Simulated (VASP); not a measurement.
# A VASP study of YSi2Ru2 (LDA): structure first, properties next, part 2 of 6

How well does LDA reproduce what experiment finds for YSi2Ru2? The cell is relaxed first, and properties follow on it. The start is a cell from a database of measured crystal structures.

VASP 6.6.1, plane waves and PAW; the level of theory is named at each step.

Still holding for the runs below: This run has no spin polarisation. Its electron count is odd, so without a moment it is a metal by construction. The k-mesh is coarse for a metal.

So far. Step 2 (Full relaxation (LDA)): It ends with a largest force of 0.009 eV/Å and a pressure of -0.07 GPa. The volume lies -3.3 % from that of the database's start, which holds the thermal and zero-point expansion of its experiment. LDA is known to overbind. The relaxed cell has a = 4.110, c = 9.427 Å (conventional setting).

The database entry behind the starting cell has ideal inner coordinates that were not refined, so it need not match the best structure at ambient conditions.

### 3. Second relaxation

Level of this step: LDA; plane waves and PAW (Y_sv, Si, Ru_pv) (VASP).

A relaxation keeps the plane waves of the cell it began with, so it is repeated from the new cell, on a basis made for it.

INCAR

```
SYSTEM = YSi2Ru2
PREC = Accurate
ENCUT = 400
EDIFF = 1E-06
NELM = 100
ISMEAR = 1
SIGMA = 0.2
LREAL = .FALSE.
ALGO = Normal
GGA = CA
NBANDS = 29
LASPH = .TRUE.
LORBIT = 11
LWAVE = .FALSE.
LCHARG = .FALSE.
KPAR = 4
IBRION = 2
NSW = 60
ISIF = 3
EDIFFG = -0.01
```

POSCAR

```
YSi2Ru2
1.0
   -4.1098656804      0.0000000000      0.0000000000
    0.0000000000      4.1098656804      0.0000000000
    2.0549328402     -2.0549328402     -4.7136481550
Y Si Ru
1 2 2
Direct
    0.0000000000      0.0000000000      0.0000000000
    0.6308162971      0.6308162971      0.2616325941
    0.3691837029      0.3691837029      0.7383674059
    0.7500000000      0.2500000000      0.5000000000
    0.2500000000      0.7500000000      0.5000000000
```

KPOINTS

```
Automatic mesh
0
Gamma
6 6 6
0 0 0
```

Potentials, in the order of the species: Y_sv, Si and Ru_pv (LDA family, release 64).

On the command line:

```sh
> mpirun -np 4 vasp_std
```

Log:

```text
[... set-up lines as in an earlier step ...]
 entering main loop
       N       E                     dE             d eps       ncg     rms          rms(c)
DAV:   1     0.345079292271E+03    0.34508E+03   -0.22958E+04  1812   0.132E+03
DAV:   2    -0.314485429427E+02   -0.37653E+03   -0.36262E+03  1886   0.396E+02
DAV:   3    -0.469350015698E+02   -0.15486E+02   -0.14898E+02  2374   0.715E+01
DAV:   4    -0.473962440687E+02   -0.46124E+00   -0.46041E+00  2523   0.995E+00
DAV:   5    -0.474034616992E+02   -0.72176E-02   -0.72164E-02  2266   0.130E+00    0.354E+01
DAV:   6    -0.453542799205E+02    0.20492E+01   -0.69876E+00  1986   0.166E+01    0.203E+01
DAV:   7    -0.452098978264E+02    0.14438E+00   -0.35347E+00  2732   0.957E+00    0.155E+01
DAV:   8    -0.449706913985E+02    0.23921E+00   -0.15700E+00  2033   0.807E+00    0.520E+00
DAV:   9    -0.449569031092E+02    0.13788E-01   -0.16645E-01  1997   0.245E+00    0.111E+00
DAV:  10    -0.449563441367E+02    0.55897E-03   -0.59228E-03  2115   0.488E-01    0.237E-01
DAV:  11    -0.449563411637E+02    0.29730E-05   -0.90676E-04  2108   0.187E-01    0.146E-01
DAV:  12    -0.449563125425E+02    0.28621E-04   -0.21213E-04  2005   0.904E-02    0.328E-02
DAV:  13    -0.449563117520E+02    0.79053E-06   -0.20605E-05  2299   0.261E-02    0.153E-02
DAV:  14    -0.449563118196E+02   -0.67617E-07   -0.73145E-07  1323   0.539E-03
   1 F= -.44956312E+02 E0= -.44959866E+02  d E =-.449563E+02
 curvature:   0.00 expect dE= 0.000E+00 dE for cont linesearch  0.000E+00
 trial: gam= 0.00000 g(F)=  0.607E-05 g(S)=  0.129E-03 ort = 0.000E+00 (trialstep = 0.100E+01)
 search vector abs. value=  0.135E-03
 bond charge predicted
       N       E                     dE             d eps       ncg     rms          rms(c)
DAV:   1    -0.449592802303E+02   -0.29685E-02   -0.50630E-02  1815   0.199E+00    0.559E-01
DAV:   2    -0.449579976325E+02    0.12826E-02   -0.32195E-02  1981   0.135E+00    0.345E-01
DAV:   3    -0.449562891438E+02    0.17085E-02   -0.64925E-03  1968   0.615E-01    0.667E-02
DAV:   4    -0.449562402118E+02    0.48932E-04   -0.65937E-04  2928   0.137E-01    0.778E-02
DAV:   5    -0.449562446279E+02   -0.44162E-05   -0.36770E-05  2171   0.327E-02    0.616E-02
DAV:   6    -0.449562533795E+02   -0.87515E-05   -0.16844E-05  2456   0.194E-02    0.667E-03
DAV:   7    -0.449562535696E+02   -0.19011E-06   -0.15386E-06  1474   0.754E-03
   2 F= -.44956254E+02 E0= -.44959812E+02  d E =0.582500E-04
 trial-energy change:    0.000058  1 .order    0.000059   -0.000135    0.000253
 step:   0.3484(harm=  0.3484)  dis= 0.00013  next Energy=   -44.956335 (dE=-0.236E-04)
 bond charge predicted
       N       E                     dE             d eps       ncg     rms          rms(c)
DAV:   1    -0.449576281433E+02   -0.13748E-02   -0.21522E-02  1800   0.129E+00    0.362E-01
DAV:   2    -0.449570886216E+02    0.53952E-03   -0.13862E-02  1991   0.886E-01    0.225E-01
DAV:   3    -0.449563531320E+02    0.73549E-03   -0.27878E-03  1978   0.406E-01    0.438E-02
DAV:   4    -0.449563313642E+02    0.21768E-04   -0.28263E-04  2812   0.901E-02    0.513E-02
DAV:   5    -0.449563332268E+02   -0.18626E-05   -0.17065E-05  2197   0.220E-02    0.407E-02
DAV:   6    -0.449563367541E+02   -0.35273E-05   -0.67631E-06  2227   0.127E-02    0.383E-03
DAV:   7    -0.449563368543E+02   -0.10021E-06   -0.66620E-07  1166   0.535E-03
   3 F= -.44956337E+02 E0= -.44959893E+02  d E =-.250347E-04
 curvature:  -0.17 expect dE=-0.241E-07 dE for cont linesearch -0.164E-08
 trial: gam=-0.00732 g(F)=  0.107E-06 g(S)=  0.321E-07 ort = 0.113E-05 (trialstep = 0.870E+00)
 search vector abs. value=  0.129E-06
 reached required accuracy - stopping structural energy minimisation
```

Run time: 34 s. Hardware: 4 MPI ranks of Intel Xeon Platinum 8259CL at 2.50GHz (Skylake/Cascade Lake), shared host; peak memory 0.77 GiB; 2.1 min of CPU time.

OUTCAR, selected parts (step 3):

```text
  LATTYP: Found a body centered tetragonal cell.
 ALAT       =     4.1098656804
 C/A-ratio  =     2.2938210256

The static configuration has the point symmetry D_4h.

 Found     30 irreducible k-points:

   dimension x,y,z NGX =    28 NGY =   28 NGZ =   36
   dimension x,y,z NGXF=    56 NGYF=   56 NGZF=   72

   ENCUT  =  400.0 eV  29.40 Ry    5.42 a.u.   6.70  6.70  9.03*2*pi/ulx,y,z

   NELECT =      47.0000    total number of electrons

 E-fermi :   8.8124

 k-point     1 :       0.0000    0.0000    0.0000
  band No.  band energies     occupation
    ...
     21       8.3029      2.00187
     22       8.4162      2.01698
     23       8.4162      2.01698
     24       8.5556      2.06991
     25       8.8528      0.66616
     26      10.3420     -0.00000
     27      11.8767     -0.00000
     28      12.1598     -0.00000
     29      12.1598     -0.00000

 k-point     2 :       0.1667    0.0000    0.0000
  band No.  band energies     occupation
    ...
     20       7.8074      2.00000
     21       8.0933      2.00000
     22       8.2292      2.00030
     23       8.3588      2.00612
     24       8.4981      2.04873
     25       9.1376     -0.04377
     26      10.4711     -0.00000
     27      10.9976     -0.00000
     28      11.6083     -0.00000
     29      13.6230      0.00000

  Total       -0.0009253     -0.0009253     -0.0012699      0.0000000      0.0000000     -0.0000000
  in kB       -0.0186315     -0.0186315     -0.0255720      0.0000000      0.0000000     -0.0000000
  external PRESSURE =      -0.0209450 kB  Pullay stress =       0.0000000 kB

  energy-cutoff  :      400.00
  volume of cell :       79.57
      direct lattice vectors                 reciprocal lattice vectors
    -4.108848098  0.000000000 -0.000000000    -0.243377213  0.000000000 -0.106092956
     0.000000000  4.108848098  0.000000000     0.000000000  0.243377213 -0.106092956
     2.054424049 -2.054424049 -4.712848215     0.000000000  0.000000000 -0.212185913

 POSITION                                       TOTAL-FORCE (eV/Angst)
 -----------------------------------------------------------------------------------
     -0.00000      0.00000     -0.00000        -0.000000      0.000000      0.000000
     -2.05442      2.05442     -1.23317         0.000000     -0.000000      0.001051
      0.00000     -0.00000     -3.47968        -0.000000      0.000000     -0.001051
     -2.05442      0.00000     -2.35642         0.000000     -0.000000      0.000000
      0.00000      2.05442     -2.35642         0.000000      0.000000     -0.000000
 -----------------------------------------------------------------------------------
    total drift:                               -0.000000      0.000000     -0.000000

  FREE ENERGIE OF THE ION-ELECTRON SYSTEM (eV)
  ---------------------------------------------------
  free  energy   TOTEN  =       -44.9563368543 eV

  energy  without entropy=      -44.9670038067  energy(sigma->0) =      -44.95989251

 total charge
# of ion       s       p       d       f       tot
--------------------------------------------------
    1        2.196   6.392   0.993   0.046   9.627
    2        0.767   0.959   0.000   0.000   1.727
    3        0.767   0.959   0.000   0.000   1.727
    4        0.373   6.300   6.255   0.000  12.928
    5        0.373   6.300   6.255   0.000  12.928
--------------------------------------------------
tot          4.475  20.911  13.503   0.046  38.935

[... 3 parts as in an earlier step ...]

[... 7 further parts left out ...]
```

Little changed from the start: no atom moved by 0.005 Å and no cell edge by 0.1 %.

Numbers from this step:

* energy at zero smearing: -44.96 eV
* Fermi energy: 8.812 eV
* pressure: -0.002094 GPa
* SCF cycles over all ionic steps: 28

It ends with a largest force of 0.001 eV/Å and a pressure of 0.00 GPa. The volume moved by only 0.07 %, so the volume is settled.

### 4. Density, ELF and potential (LDA)

The relaxed cell gets a fresh self-consistent run, on a basis set for its own volume, to fix the density and to check the remaining stress.

Edit INCAR of step 3 so:

```diff
@@ -14,7 +14,5 @@
 LWAVE = .FALSE.
-LCHARG = .FALSE.
-KPAR = 4
-IBRION = 2
-NSW = 60
-ISIF = 3
-EDIFFG = -0.01
+LCHARG = .TRUE.
+ISIF = 2
+LELF = .TRUE.
+LVHAR = .TRUE.
```

POSCAR

```
YSi2Ru2
1.0
   -4.1088480977      0.0000000000      0.0000000000
    0.0000000000      4.1088480977      0.0000000000
    2.0544240489     -2.0544240489     -4.7128482149
Y Si Ru
1 2 2
Direct
    0.0000000000      0.0000000000      0.0000000000
    0.6308304285      0.6308304285      0.2616608569
    0.3691695715      0.3691695715      0.7383391431
    0.7500000000      0.2500000000      0.5000000000
    0.2500000000      0.7500000000      0.5000000000
```

KPOINTS is that of step 3.

On the command line:

```sh
> mpirun -np 4 vasp_std
```

Log:

```text
[banner, memory and clock lines left out]
running    4 mpi-ranks, on    1 nodes
 distrk:  each k-point on    4 cores,    1 groups
 distr:  one band on    1 cores,    4 groups

 POSCAR found type information on POSCAR Y SiRu
 POSCAR found :  3 types and       5 ions
 LDA part: xc-table for (Slater(with rela. corr.)+CA(PZ))
 , standard interpolation
|                                                                             |
|           W    W    AA    RRRRR   N    N  II  N    N   GGGG   !!!           |
|           W    W   A  A   R    R  NN   N  II  NN   N  G    G  !!!           |
|           W    W  A    A  R    R  N N  N  II  N N  N  G       !!!           |
|           W WW W  AAAAAA  RRRRR   N  N N  II  N  N N  G  GGG   !            |
|           WW  WW  A    A  R   R   N   NN  II  N   NN  G    G                |
|           W    W  A    A  R    R  N    N  II  N    N   GGGG   !!!           |
|                                                                             |
|     The number of bands has been changed from the values supplied in        |
|     The orbitals not found in the WAVECAR file will be initialized with     |
|     random numbers, which is usually adequate. For correlated               |
|     calculations, however, you should redo the groundstate calculation.     |
|     I found NBANDS = 29. Now, NBANDS = 32.                                  |
|                                                                             |

 POSCAR, INCAR and KPOINTS ok, starting setup
 FFT: planning ... GRIDC
 FFT: planning ... GRID_SOFT
 FFT: planning ... GRID
 WAVECAR not read
 entering main loop
       N       E                     dE             d eps       ncg     rms          rms(c)
DAV:   1     0.337069363979E+03    0.33707E+03   -0.22324E+04  1976   0.120E+03
DAV:   2    -0.344179357084E+02   -0.37149E+03   -0.35634E+03  2160   0.367E+02
DAV:   3    -0.469853191164E+02   -0.12567E+02   -0.12294E+02  2568   0.638E+01
DAV:   4    -0.473987522884E+02   -0.41343E+00   -0.41292E+00  2800   0.890E+00
DAV:   5    -0.474035652987E+02   -0.48130E-02   -0.48123E-02  2536   0.100E+00    0.355E+01
DAV:   6    -0.453550948699E+02    0.20485E+01   -0.59499E+00  2296   0.151E+01    0.203E+01
DAV:   7    -0.452037049333E+02    0.15139E+00   -0.23928E+00  2824   0.869E+00    0.153E+01
DAV:   8    -0.449743745574E+02    0.22933E+00   -0.13021E+00  2224   0.742E+00    0.513E+00
DAV:   9    -0.449567577721E+02    0.17617E-01   -0.12431E-01  2248   0.225E+00    0.112E+00
DAV:  10    -0.449563029729E+02    0.45480E-03   -0.50706E-03  2272   0.391E-01    0.252E-01
DAV:  11    -0.449562901849E+02    0.12788E-04   -0.42147E-04  2344   0.115E-01    0.112E-01
DAV:  12    -0.449562814512E+02    0.87337E-05   -0.48846E-05  2496   0.421E-02    0.287E-02
DAV:  13    -0.449562807598E+02    0.69137E-06   -0.75134E-06  2568   0.150E-02
   1 F= -.44956281E+02 E0= -.44959837E+02  d E =0.106674E-01
```

Elapsed: 18 s, on 4 MPI ranks; peak memory 0.55 GiB; 63 s of CPU time.

OUTCAR, selected parts (step 4):

```text
  LATTYP: Found a body centered tetragonal cell.
 ALAT       =     4.1088480977
 C/A-ratio  =     2.2939997307

The static configuration has the point symmetry D_4h.

 Found     30 irreducible k-points:

   k-points           NKPTS =     30   k-points in BZ     NKDIM =     30   number of bands    NBANDS=     32

   NELECT =      47.0000    total number of electrons

 E-fermi :   8.8124

 k-point     1 :       0.0000    0.0000    0.0000
  band No.  band energies     occupation
    ...
     21       8.3028      2.00186
     22       8.4162      2.01701
     23       8.4162      2.01701
     24       8.5555      2.06992
     25       8.8527      0.66616
     26      10.3418     -0.00000
     27      11.8769     -0.00000
     28      12.1597     -0.00000
     29      12.1597     -0.00000
     30      13.0044      0.00000
    ...

 k-point     2 :       0.1667    0.0000    0.0000
  band No.  band energies     occupation
    ...
     20       7.8073      2.00000
     21       8.0933      2.00000
     22       8.2291      2.00030
     23       8.3586      2.00611
     24       8.4980      2.04873
     25       9.1375     -0.04375
     26      10.4710     -0.00000
     27      10.9976     -0.00000
     28      11.6083     -0.00000
     29      13.6230      0.00000
    ...

  Total       -0.0002946     -0.0002946      0.0018069      0.0000000      0.0000000     -0.0000000
  in kB       -0.0059327     -0.0059327      0.0363840      0.0000000      0.0000000     -0.0000000
  external PRESSURE =       0.0081729 kB  Pullay stress =       0.0000000 kB

  energy-cutoff  :      400.00
  volume of cell :       79.57
      direct lattice vectors                 reciprocal lattice vectors
    -4.108848098  0.000000000  0.000000000    -0.243377213  0.000000000 -0.106092956
     0.000000000  4.108848098  0.000000000     0.000000000  0.243377213 -0.106092956
     2.054424049 -2.054424049 -4.712848215     0.000000000  0.000000000 -0.212185913

 POSITION                                       TOTAL-FORCE (eV/Angst)
 -----------------------------------------------------------------------------------
      0.00000      0.00000      0.00000        -0.000000      0.000000      0.000000
     -2.05442      2.05442     -1.23317        -0.000000      0.000000      0.001055
      0.00000     -0.00000     -3.47968         0.000000     -0.000000     -0.001055
     -2.05442     -0.00000     -2.35642        -0.000000      0.000000      0.000000
      0.00000      2.05442     -2.35642         0.000000     -0.000000      0.000000
 -----------------------------------------------------------------------------------
    total drift:                               -0.000000      0.000000     -0.000000

  FREE ENERGIE OF THE ION-ELECTRON SYSTEM (eV)
  ---------------------------------------------------
  free  energy   TOTEN  =       -44.9562807598 eV

  energy  without entropy=      -44.9669481594  energy(sigma->0) =      -44.95983656

 total charge
# of ion       s       p       d       f       tot
--------------------------------------------------
    1        2.195   6.392   0.993   0.046   9.627
    2        0.767   0.959   0.000   0.000   1.727
    3        0.767   0.959   0.000   0.000   1.727
    4        0.373   6.300   6.255   0.000  12.928
    5        0.373   6.300   6.255   0.000  12.928
--------------------------------------------------
tot          4.475  20.911  13.503   0.046  38.935

[... 4 parts as in an earlier step ...]

[... 6 further parts left out ...]
```

Numbers from this step:

| Quantity | Value |
| --- | --- |
| SCF cycles | 13 |
| bands | 32 |
| pressure | 8.17e-4 GPa |

Valence electrons inside each PAW sphere by angular momentum. Sphere charges, by row:

| atom | s (e) | p (e) | d (e) | f (e) | tot (e) |
| --- | --- | --- | --- | --- | --- |
| Y1 | 2.195 | 6.392 | 0.993 | 0.046 | 9.627 |
| Si2 | 0.767 | 0.959 | 0 | 0 | 1.727 |
| Si3 | 0.767 | 0.959 | 0 | 0 | 1.727 |
| Ru4 | 0.373 | 6.3 | 6.255 | 0 | 12.93 |
| Ru5 | 0.373 | 6.3 | 6.255 | 0 | 12.93 |

ELF in the ac plane of the conventional cell at fractional y = 0.000, with atoms of Y and Si and Ru within 0.2 Å of it. It is the smooth field of the valence electrons, not physical close to the nuclei.

Values, 24 rows by 14 columns, each cell a mean:
```
0.68 0.70 0.66 0.42 0.14 0.11 0.18 0.20 0.15 0.10 0.24 0.56 0.70 0.69
0.63 0.60 0.46 0.23 0.15 0.23 0.30 0.31 0.27 0.19 0.16 0.33 0.54 0.62
0.25 0.21 0.16 0.17 0.25 0.29 0.29 0.29 0.29 0.28 0.21 0.15 0.18 0.24
0.09 0.12 0.19 0.24 0.27 0.30 0.33 0.34 0.32 0.28 0.26 0.22 0.15 0.10
0.24 0.26 0.26 0.25 0.32 0.42 0.39 0.35 0.42 0.38 0.28 0.25 0.27 0.25
0.41 0.40 0.34 0.29 0.39 0.40 0.12 0.04 0.26 0.43 0.33 0.30 0.38 0.41
0.48 0.54 0.52 0.40 0.40 0.42 0.22 0.14 0.33 0.43 0.38 0.46 0.55 0.51
0.26 0.45 0.63 0.56 0.41 0.39 0.41 0.41 0.40 0.38 0.46 0.62 0.57 0.34
0.09 0.29 0.59 0.66 0.50 0.34 0.29 0.29 0.31 0.40 0.59 0.66 0.46 0.16
0.28 0.38 0.57 0.64 0.55 0.41 0.33 0.32 0.36 0.47 0.60 0.63 0.48 0.31
0.74 0.70 0.65 0.56 0.44 0.34 0.29 0.28 0.31 0.38 0.50 0.61 0.68 0.72
0.85 0.79 0.66 0.48 0.32 0.22 0.18 0.17 0.20 0.26 0.39 0.57 0.73 0.83
0.83 0.78 0.66 0.51 0.36 0.26 0.22 0.21 0.23 0.30 0.43 0.58 0.72 0.81
0.57 0.58 0.61 0.60 0.50 0.39 0.33 0.32 0.35 0.44 0.55 0.62 0.60 0.57
0.13 0.29 0.56 0.66 0.55 0.39 0.31 0.29 0.33 0.46 0.61 0.64 0.44 0.18
0.14 0.35 0.62 0.63 0.45 0.34 0.33 0.34 0.33 0.37 0.54 0.66 0.52 0.22
0.38 0.52 0.60 0.49 0.40 0.42 0.38 0.35 0.41 0.41 0.42 0.56 0.59 0.44
0.48 0.50 0.44 0.35 0.40 0.39 0.12 0.04 0.25 0.43 0.36 0.38 0.48 0.49
0.34 0.33 0.30 0.27 0.37 0.43 0.23 0.15 0.34 0.42 0.31 0.27 0.32 0.34
0.17 0.20 0.24 0.25 0.29 0.37 0.41 0.41 0.40 0.33 0.26 0.24 0.22 0.18
0.09 0.10 0.14 0.22 0.27 0.28 0.29 0.29 0.28 0.28 0.25 0.18 0.12 0.09
0.45 0.39 0.26 0.16 0.20 0.29 0.31 0.31 0.31 0.25 0.17 0.19 0.33 0.43
0.68 0.68 0.58 0.32 0.14 0.17 0.25 0.27 0.22 0.14 0.19 0.46 0.65 0.68
0.67 0.70 0.69 0.46 0.15 0.09 0.15 0.17 0.12 0.09 0.27 0.60 0.71 0.68
```
Columns run along a (4.1 Å), rows up along c (9.4 Å), edges of the conventional cell, whose origin can differ from the input's. Atoms in or near the plane, at fractional coordinates: Y at (0.00, 0.00), Si at (0.00, 0.37), Si at (0.00, 0.63), Ru at (0.50, 0.75), Ru at (0.50, 0.25).

Valence density in the ac plane of the conventional cell at fractional y = 0.000, with atoms of Y and Si and Ru within 0.2 Å of it. It is the smooth field of the valence electrons, not physical close to the nuclei.

Ten even steps from '0' (-0.1 e/Å³) to '9' (7.8 e/Å³), each cell a mean:
```
54200000000134
22100000000012
00000000000000
00000011100000
00001356420000
00002699841000
00002589731000
00001233210000
00000000000000
00000000000000
00000000000000
00000000000000
00000000000000
00000000000000
00000000000000
00000111100000
00001356421000
00002699841000
00001589731000
00000133210000
00000000000000
11000000000001
33100000000123
64210000000135
```
Columns run along a (4.1 Å), rows up along c (9.4 Å), edges of the conventional cell, whose origin can differ from the input's. Atoms in or near the plane, at fractional coordinates: Y at (0.00, 0.00), Si at (0.00, 0.37), Si at (0.00, 0.63), Ru at (0.50, 0.75), Ru at (0.50, 0.25).

Electrostatic potential energy in the ac plane of the conventional cell at fractional y = 0.000, with atoms of Y and Si and Ru within 0.2 Å of it. With pseudopotentials it is smooth inside the atoms' cores, unlike the true potential.

Ten even steps from '_' (-80 eV) to '@' (3 eV), each cell a mean:
```
**####%%@@@@@@@@@@@@%%####**
####%%%%@@@@@@@@@@@@@@%%####
%%%%@@@@@@@@@@@@@@@@@@@@%%%%
@@@@@@@@@@%%##**##%%@@@@@@@@
@@@@@@@@##++----==**%%@@@@@@
@@@@@@%%**--....::==##@@@@@@
##%%@@%%**--::::::==##@@%%##
..--##%%%%**====++##%%%%++::
____++%%@@@@%%%%%%@@@@##::__
__::**%%@@@@@@@@@@@@@@%%==__
++##%%@@@@@@@@@@@@@@@@@@%%**
@@@@@@@@@@@@@@@@@@@@@@@@@@@@
%%%%@@@@@@@@@@@@@@@@@@@@@@%%
--++##@@@@@@@@@@@@@@@@%%**--
____++%%@@@@@@@@@@@@@@##::__
__..++%%@@%%##**##%%@@##--__
==++%%%%##++----==**%%%%##==
%%@@@@%%**--....::==##@@@@@@
@@@@@@@@**--::::::==##@@@@@@
@@@@@@@@%%**====++##@@@@@@@@
@@@@@@@@@@@@%%%%%%@@@@@@@@@@
%%%%%%@@@@@@@@@@@@@@@@%%%%%%
######%%@@@@@@@@@@@@%%%%####
****##%%@@@@@@@@@@@@%%####**
```
Columns run along a (4.1 Å; values clipped at the 3rd and 97th percentile), rows up along c (9.4 Å), edges of the conventional cell, whose origin can differ from the input's. Atoms in or near the plane, at fractional coordinates: Y at (0.00, 0.00), Si at (0.00, 0.37), Si at (0.00, 0.63), Ru at (0.50, 0.75), Ru at (0.50, 0.25).

In this run the pressure is 0.00 GPa, small enough to go on.

[end of part 2 of 6]

[Lines on the potential files, build, host, timing and source positions are cut from VASP's logs without a mark.]

[Logs are printed without paths, hosts, clocks, repeated set-up lines and the standing remarks that a program may print on its own settings, such as how far it seeks lower states.]

[Hosts, paths, dates, database ids (printed as entryN), source tags and the programs' standing remarks are cut or masked in the printed files.]

[A measured line is paired with the nearest computed mode of its activity, which favours agreement.]

[In band tables of VASP the shares of atoms and orbitals are scaled to a sum of 1 inside the atoms' spheres.]
